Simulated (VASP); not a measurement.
# Ge2W (I4/mmm) in VASP: electric field gradients with r2SCAN

Aim: the electric field gradients of Ge2W with r2SCAN.

Program: VASP 6.6.1. These are calculated values, not measurements. Logs are shortened: lines on timing, memory, paths and dates and some standing lists are left out, and cuts for length are marked.

### 1 The cell of the first run

It takes space group I4/mmm (No. 139, tetragonal). The conventional cell has a = 3.325 Å, b = 3.325 Å, c = 8.178 Å, α = 90.00°, β = 90.00°, γ = 90.00°. Ge (site symmetry 4mm) has 9 Ge at 2.66 to 3.32 Å and 5 W at 2.70 to 2.76 Å within 3.5 Å. W (site symmetry 4/mmm) has 10 Ge at 2.70 to 2.76 Å and 4 W at 3.32 Å within 3.6 Å.

### 2 Electric field gradients, r2SCAN

POSCAR

```
Ge2W
1.0
   -1.6622917628      1.6622917628      4.0887982029
    1.6622917628     -1.6622917628      4.0887982029
    1.6622917628      1.6622917628     -4.0887982029
Ge W
2 1
Direct
    0.3375897100      0.3375897100      0.0000000000
    0.6624102900      0.6624102900      0.0000000000
    0.0000000000      0.0000000000      0.0000000000
```

INCAR.step1

```
SYSTEM = Ge2W
PREC = Accurate ; ENCUT = 520
ISMEAR = -1 ; SIGMA = 0.08
LREAL = .False. ; LASPH = .True.
NELM = 100 ; NBANDS = 28
GGA = PE ; ALGO = Normal
EDIFF = 1E-4 ; LWAVE = .True.
LCHARG = .False.
```

INCAR.step2

```
SYSTEM = Ge2W
PREC = Accurate ; ENCUT = 520
EDIFF = 1E-8 ; ISMEAR = -1
SIGMA = 0.08 ; LREAL = .False.
LASPH = .True. ; NELM = 100
ALGO = Normal ; ISIF = 2
LWAVE = .False. ; LCHARG = .False.
METAGGA = R2SCAN ; LMIXTAU = .True.
LEFG = .True. ; NBANDS = 28
ISTART = 1
```

KPOINTS

```
regular mesh
0
Gamma
  17 17 17
  0 0 0
```

Potentials or basis: VASP PAW PBE potentials, release 64 (Ge_d, W_sv).

Started as:

```sh
$ cat potpaw_PBE.64/Ge_d/POTCAR potpaw_PBE.64/W_sv/POTCAR > POTCAR
$ cp INCAR.step1 INCAR
$ mpirun -np 1 vasp_std > vasp.out
$ cp INCAR.step2 INCAR
$ mpirun -np 1 vasp_std > vasp.out
```

OUTCAR:

```text
SYSTEM = Ge2W
   PREC = Accurate
   ENCUT = 520
   EDIFF = 1E-8
   ISMEAR = -1
   LREAL = .False.
   LASPH = .True.
   NELM = 100
   ISIF = 2
   METAGGA = R2SCAN
   ISTART = 1

 ion  position               nearest neighbor table
   1  0.338  0.338  0.000-   2 2.66   3 2.70   3 2.70   3 2.70   3 2.70   2 2.75   2 2.75   2 2.75
                             2 2.75   3 2.76
   2  0.662  0.662  0.000-   1 2.66   3 2.70   3 2.70   3 2.70   3 2.70   1 2.75   1 2.75   1 2.75
                             1 2.75   3 2.76
   3  0.000  0.000  0.000-   2 2.70   2 2.70   2 2.70   1 2.70   2 2.70   1 2.70   1 2.70   1 2.70
                             1 2.76   2 2.76

  LATTYP: Found a body centered tetragonal cell.
 ALAT       =     3.3245835256
 C/A-ratio  =     2.4597355858

  Lattice vectors:

 A1 = (  -1.6622917628,   1.6622917628,   4.0887982029)
 A2 = (   1.6622917628,  -1.6622917628,   4.0887982029)
 A3 = (   1.6622917628,   1.6622917628,  -4.0887982029)

Analysis of symmetry for initial positions (statically):
=====================================================================
 Subroutine PRICEL returns:
 Original cell was already a primitive cell.

 Routine SETGRP: Setting up the symmetry group for a
 body centered tetragonal supercell.

 Subroutine GETGRP returns: Found 16 space group operations
 (whereof 16 operations were pure point group operations)
 out of a pool of 16 trial point group operations.

The static configuration has the point symmetry D_4h.

Analysis of symmetry for dynamics (positions and initial velocities):
=====================================================================
 Subroutine PRICEL returns:
 Original cell was already a primitive cell.

 Routine SETGRP: Setting up the symmetry group for a
 body centered tetragonal supercell.

 Subroutine GETGRP returns: Found 16 space group operations
 (whereof 16 operations were pure point group operations)
 out of a pool of 16 trial point group operations.

The dynamic configuration has the point symmetry D_4h.

 Subroutine INISYM returns: Found 16 space group operations
 (whereof 16 operations are pure point group operations),
 and found     1 'primitive' translations

----------------------------------------------------------------------------------------

[... 136 lines left out ...]
  ---------------------------------------------------
  free energy    TOTEN  =       -78.73753639 eV

  energy without entropy =      -78.72424081  energy(sigma->0) =      -78.73088860

 E-fermi :  10.2242     XC(G=0): -14.3157

 val. band max:       10.2203349639   @ k =  -0.4118   0.4706   0.3529
 cond. band min:      10.2277775775   @ k =  -0.2941   0.3529   0.2941
 fundamental gap:      0.0074426135
 Fermi energy:        10.2241790349

 k-point     1 :       0.0000    0.0000    0.0000
  band No.  band energies     occupation
      1     -65.7973      2.00000
      2     -29.3792      2.00000
      3     -29.3723      2.00000
      4     -29.3723      2.00000
      5     -15.4129      2.00000
      6     -15.4038      2.00000
[... 733 lines left out ...]
     27      16.3338      0.00000
     28      17.5159      0.00000

 [... further k-points ...]

------------------------ aborting loop because EDIFF is reached ----------------------------------------

  FORCE on cell =-STRESS in cart. coord.  units (eV):
  Direction    XX          YY          ZZ          XY          YZ          ZX
  --------------------------------------------------------------------------------------
  -------------------------------------------------------------------------------------
  Total       -0.0034141     -0.0034141      0.1140586      0.0000000      0.0000000      0.0000000
  in kB       -0.1210365     -0.1210365      4.0436015      0.0000000      0.0000000      0.0000000
  external PRESSURE =       1.2671762 kB  Pullay stress =       0.0000000 kB

 VOLUME and BASIS-vectors are now :
 -----------------------------------------------------------------------------
  energy-cutoff  :      520.00
  volume of cell :       45.19
      direct lattice vectors                 reciprocal lattice vectors
    -1.662291763  1.662291763  4.088798203     0.000000000  0.300789555  0.122285321
     1.662291763 -1.662291763  4.088798203     0.300789555  0.000000000  0.122285321
     1.662291763  1.662291763 -4.088798203     0.300789555  0.300789555  0.000000000

 POSITION                                       TOTAL-FORCE (eV/Angst)
 -----------------------------------------------------------------------------------
      0.00000      0.00000      2.76067         0.000000     -0.000000     -0.003510
      0.00000      0.00000      5.41692        -0.000000     -0.000000      0.003510
      0.00000      0.00000      0.00000         0.000000      0.000000     -0.000000
 -----------------------------------------------------------------------------------
    total drift:                               -0.000000     -0.000000      0.000000

  FREE ENERGIE OF THE ION-ELECTRON SYSTEM (eV)
  ---------------------------------------------------
  free  energy   TOTEN  =       -78.7375363948 eV

  energy  without entropy=      -78.7242408051  energy(sigma->0) =      -78.73088860

 Electric field gradients (V/A^2)
---------------------------------------------------------------------
 ion       V_xx      V_yy      V_zz      V_xy      V_xz      V_yz
---------------------------------------------------------------------
   1       2.259     2.259    -4.518     0.003     0.000     0.000
   2       2.259     2.259    -4.518     0.003     0.000     0.000
   3      27.327    27.327   -54.653    -0.001    -0.000    -0.000
---------------------------------------------------------------------

 Electric field gradients after diagonalization (V/A^2)
 (convention: |V_zz| > |V_xx| > |V_yy|)
----------------------------------------------------------------------
 ion       V_xx      V_yy      V_zz     asymmetry (V_yy - V_xx)/ V_zz
----------------------------------------------------------------------
   1       2.261     2.256    -4.518       0.001
   2       2.261     2.256    -4.518       0.001
   3      27.327    27.326   -54.653       0.000
----------------------------------------------------------------------

           NMR quadrupolar parameters

 Cq : quadrupolar parameter    Cq=e*Q*V_zz/h
 eta: asymmetry parameters     (V_yy - V_xx)/ V_zz
 Q  : nuclear electric quadrupole moment in mb (millibarn)
----------------------------------------------------------------------
 ion       Cq(MHz)       eta       Q (mb)
----------------------------------------------------------------------
   1      -0.011       0.001       1.000
   2      -0.011       0.001       1.000
   3      -0.132       0.000       1.000
----------------------------------------------------------------------
```

OUTCAR.step1:

```text
SYSTEM = Ge2W
   PREC = Accurate
   ENCUT = 520
   ISMEAR = -1
   LREAL = .False.
   LASPH = .True.
   NELM = 100
[... 970 lines left out ...]
      0.00000      0.00000      2.76067        -0.000000     -0.000000     -0.116443
      0.00000      0.00000      5.41692         0.000000      0.000000      0.116443
      0.00000      0.00000      0.00000         0.000000      0.000000      0.000000
 -----------------------------------------------------------------------------------
    total drift:                               -0.000000     -0.000000      0.000000

  FREE ENERGIE OF THE ION-ELECTRON SYSTEM (eV)
  ---------------------------------------------------
  free  energy   TOTEN  =       -21.7443033081 eV

  energy  without entropy=      -21.7273148789  energy(sigma->0) =      -21.73580909
```

It took 25 min on 1 thread of Intel Xeon 6975P-C (Granite Rapids), shared host; peak memory 0.57 GiB.

What came out:

| Item | Value |
| --- | --- |
| Free energy | -78.7375 eV |
| Pressure | 0.1 GPa |
| Largest force | 0.004 eV/Å |
| Band gap on the k mesh | zero (bands 21 and 22 overlap by 1.13 eV) |
| Largest electric field gradient by atom | Ge -4.5; W -54.7 V/Å² |

Forces in eV/Å, atoms in the order of the input:
```
Ge   0.000  0.000 -0.004
Ge   0.000  0.000  0.004
W    0.000  0.000  0.000
```

Electric field gradients, principal values (V/Å²):
| atom | least | middle | greatest (by size) |
| --- | --- | --- | --- |
| 1 Ge | 2.256 | 2.261 | -4.518 |
| 2 Ge | 2.256 | 2.261 | -4.518 |
| 3 W | 27.326 | 27.327 | -54.653 |

Caveat: without QUAD_EFG the Cq values of the log hold for a quadrupole moment of 1 mb, not for the nuclei; the PAW data sets were made with another functional, which shifts forces and pressure a little; spin-orbit coupling is left out, which moves the levels of the heavy elements.
